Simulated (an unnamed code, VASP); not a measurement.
# Cross-check of ZnF2 between VASP and the unnamed code, part 2 of 2

Wanted: the spread between two codes on one cell, functional and k mesh. Of the first pair: The cell is taken from a series of runs on this material, whose earlier steps may have relaxed, scaled, displaced or heated it; both programs get it as it stands.

VASP 6.6.1 and the unnamed code.

So far: The starting structure; VASP: relaxation of cell and atoms, PBEsol; the unnamed code: relaxation of cell and atoms, PBEsol.

## (4) Comparison

Known differences besides the potentials themselves: the cutoff is 420 eV in the unnamed code and 600 eV in VASP; the unnamed code makes its cores anew for this functional, VASP keeps those of its PBE data sets; the unnamed code adds a Pulay correction to the stress that steers its cell, VASP none. Total energies have different zeros and are not compared.

Compared:

| quantity | unnamed code | VASP | difference |
| --- | --- | --- | --- |
| volume (Å³) | 69.62 | 69.89 | -0.39 % |
| edge a after relaxation, in the typed setting (Å) | 4.717 | 4.720 | -0.05 % |
| edge c after relaxation, in the typed setting (Å) | 3.128 | 3.138 | -0.29 % |

## (5) the unnamed code: relaxation of cell and atoms, PBE

The relaxed volume is the usual yardstick between codes: in a stiff, nearly cubic crystal its relative difference is about their pressure difference at one cell divided by the bulk modulus.

The two relaxations start from unlike cells of this crystal, so only their ends are compared.

input.yaml reads:

```yaml
crystal:
  lattice:
    - [4.7048, 0.0, 0.0]
    - [0.0, 4.7048, 0.0]
    - [0.0, 0.0, 3.1338]
  atoms:
    - { symbol: Zn, position: [0.0, 0.0, 0.0] }
    - { symbol: Zn, position: [0.5, 0.5, 0.5] }
    - { symbol: F, position: [0.3024, 0.3024, 0.0] }
    - { symbol: F, position: [0.1976, 0.8024, 0.5] }
    - { symbol: F, position: [0.6976, 0.6976, 0.0] }
    - { symbol: F, position: [0.8024, 0.1976, 0.5] }
kpoints:
  mp_grid: { grid: [4, 4, 6] }
hamiltonian:
  xc: pbe
scf:
  occupations: { method: gaussian, width: 0.02 }
output:
  forces: true
  stress: true
  eigenvalues: true
relax:
  adjacent_minimum: "off"
  f_tol: 0.005
  max_steps: 60
  cell: { stress_tol: 0.03 }
```

Started as:

```
$ dft run input.yaml --threads 8 --pin off --max-ram 16384MiB --backend cpu --events-out ev --progress --plain --runs-dir out
```

Numbers of over 12 decimals in the logs are rounded to 6 here.

Output:

```text
[...]
Crystal: 6 atoms, lattice volume = 69.367 Å³
Basis set: ecut = 420 eV, 1379 PW (Γ), exchange–correlation on 64×64×48 points (8 copies of the dense FFT grid, shifted against one another)
Bands: 32, of which v1, the nominal top of the filled ones, is band 26 counted from 1 (25 counted from 0)
Symmetry: 16 space group operations
[...]
k-points: 24 of 96
[...]
cell:  # Å, volume = 73.1849 Å³
    - [4.800976, 0, 0]
    - [0, 4.800976, 0]
    - [0, 0, 3.175135]
  atoms:
    - { symbol: Zn, position: [0, 0, 0] }
    - { symbol: Zn, position: [0.5, 0.5, 0.5] }
    - { symbol: F, position: [0.304395, 0.304395, 0] }
    - { symbol: F, position: [0.195605, 0.804395, 0.5] }
    - { symbol: F, position: [0.695605, 0.695605, 0] }
    - { symbol: F, position: [0.804395, 0.195605, 0.5] }
[key lines of the parts left out:]
SCF converged after 5 iterations
Free energy (F): -9874.195526 eV
Fermi energy:    4.662861 eV
P = ⅓ Tr σ = 0.0007 GPa (0.007 kbar)
```

Elapsed: 5.6 s, on 8 threads of Arm Neoverse V2, shared host; peak memory 0.46 GiB.

## (6) VASP: relaxation of cell and atoms, PBE

Its own start cell and the same functional, mesh and smearing now go to VASP, with its own data sets.

INCAR reads:

```
SYSTEM = ZnF2
PREC = Accurate
ENCUT = 600
EDIFF = 1E-07
NELM = 120
ISMEAR = 0
SIGMA = 0.02
LREAL = .FALSE.
ALGO = Normal
GGA = PE
NBANDS = 32
LORBIT = 11
LWAVE = .FALSE.
LCHARG = .FALSE.
ISIF = 3
IBRION = 2
NSW = 80
EDIFFG = -0.005
LASPH = .TRUE.
GGA_COMPAT = .FALSE.
NELMIN = 4
EFERMI = MIDGAP
KPAR = 2
```

POSCAR reads:

```
ZnF2
1.0
    4.8010426371      0.0000000000      0.0000000000
    0.0000000000      4.8010426371      0.0000000000
    0.0000000000      0.0000000000      3.1852088742
Zn F
2 4
Direct
    0.0000000000      0.0000000000      0.0000000000
    0.5000000000      0.5000000000      0.5000000000
    0.3043080610      0.3043080610      0.0000000000
    0.1956919390      0.8043080610      0.5000000000
    0.6956919390      0.6956919390      0.0000000000
    0.8043080610      0.1956919390      0.5000000000
```

KPOINTS reads:

```
Automatic mesh
0
Gamma
4 4 6
0 0 0
```

The projector-augmented-wave data sets are Zn and F (PBE family, release 64).

Started as:

```
$ mpirun -np 2 vasp_std
```

Output:

```text
[banner, memory and clock lines left out]
running    2 mpi-ranks, on    1 nodes
[...]
LDA part: xc-table for (Slater+PW92), standard interpolation
 POSCAR, INCAR and KPOINTS ok, starting setup
[...]
entering main loop
       N       E                     dE             d eps       ncg     rms          rms(c)
DAV:   1     0.631640245736E+03    0.63164E+03   -0.29947E+04  1536   0.241E+03
DAV:   2     0.450465710696E+02   -0.58659E+03   -0.55625E+03  1720   0.559E+02
DAV:   3    -0.245900425232E+02   -0.69637E+02   -0.69212E+02  1728   0.198E+02
DAV:   4    -0.261152005748E+02   -0.15252E+01   -0.15234E+01  1784   0.319E+01
[...]
DAV:  14    -0.232536540178E+02   -0.45037E-06   -0.25726E-05  2048   0.153E-01    0.824E-03
DAV:  15    -0.232536533376E+02    0.68025E-06   -0.12382E-05  2200   0.859E-02    0.313E-03
DAV:  16    -0.232536534115E+02   -0.73881E-07   -0.97117E-07  1744   0.928E-03
   1 F= -.23253653E+02 E0= -.23253653E+02  d E =-.232537E+02
[...]
N       E                     dE             d eps       ncg     rms          rms(c)
DAV:   1    -0.232541943504E+02   -0.54101E-03   -0.95090E-03  1944   0.132E+00    0.179E-01
DAV:   2    -0.232537157884E+02    0.47856E-03   -0.18081E-03  1896   0.479E-01    0.519E-02
DAV:   3    -0.232536801986E+02    0.35590E-04   -0.50311E-05  1800   0.235E-01    0.287E-02
DAV:   4    -0.232536692724E+02    0.10926E-04   -0.20005E-05  2464   0.826E-02    0.630E-03
DAV:   5    -0.232536695893E+02   -0.31695E-06   -0.67804E-06  1688   0.304E-02    0.182E-03
DAV:   6    -0.232536695606E+02    0.28687E-07   -0.21850E-07  1168   0.128E-02
   2 F= -.23253670E+02 E0= -.23253670E+02  d E =-.161491E-04
 trial-energy change:   -0.000016  1 .order   -0.000019   -0.000041    0.000004
 step:   0.8761(harm=  0.9124)  dis= 0.00009  next Energy=   -23.253670 (dE=-0.164E-04)
 reached required accuracy - stopping structural energy minimisation
```

Parts of OUTCAR (step 6):

```text
  Total        0.0080969      0.0080969      0.0044847      0.0000000      0.0000000      0.0000000
  in kB        0.1768614      0.1768614      0.0979593      0.0000000      0.0000000      0.0000000
  external PRESSURE =       0.1505607 kB  Pullay stress =       0.0000000 kB

 POSITION                                       TOTAL-FORCE (eV/Angst)
 -----------------------------------------------------------------------------------
      0.00000      4.79979      3.18386        -0.000000      0.000000     -0.000000
      2.39989      2.39989      1.59193        -0.000000      0.000000     -0.000000
      1.46051      1.46051      3.18386        -0.002601     -0.002601     -0.000000
      0.93938      3.86040      1.59193         0.002601     -0.002601     -0.000000
      3.33928      3.33928      0.00000         0.002601      0.002601      0.000000
      3.86040      0.93938      1.59193        -0.002601      0.002601      0.000000
 -----------------------------------------------------------------------------------
    total drift:                               -0.000000      0.000000      0.000000

  FREE ENERGIE OF THE ION-ELECTRON SYSTEM (eV)
  ---------------------------------------------------
  free  energy   TOTEN  =       -23.2536695606 eV

  energy  without entropy=      -23.2536695606  energy(sigma->0) =      -23.25366956

[... 2 parts as in an earlier step ...]

[... 2 further parts left out ...]
[key lines of the parts left out:]
E-fermi :  -0.0140
```

## (7) Comparison

The two programs side by side:

| quantity | unnamed code | VASP | difference |
| --- | --- | --- | --- |
| volume (Å³) | 73.18 | 73.35 | -0.22 % |
| edge a after relaxation, in the typed setting (Å) | 4.801 | 4.800 | +0.03 % |
| edge c after relaxation, in the typed setting (Å) | 3.175 | 3.184 | -0.28 % |

## (8) Summary of results

* difference in volume (relaxation of cell and atoms, PBEsol): -0.39 %
* difference in edge c after relaxation, in the typed setting (relaxation of cell and atoms, PBE): -0.28 %

In words: The difference in volume is -0.39 % (relaxation of cell and atoms, PBEsol), within the 1.2 % picked in this series as the mark of a large difference, as far as the stopping tolerances let one tell. 1 further pair of this series is not shown here. How closely two codes agree says nothing of how well the functional describes the real material.

[Lines on the potential files, build, host, timing and source positions are cut from VASP's logs without a mark.]

[Logs are printed without paths, hosts, clocks, repeated set-up lines and the standing remarks that a program may print on its own settings, such as how far it seeks lower states.]

[Hosts, paths, dates, database ids (printed as entryN), source tags and the programs' standing remarks are cut or masked in the printed files.]

[VASP runs that did not converge can be left out without a line of their own.]
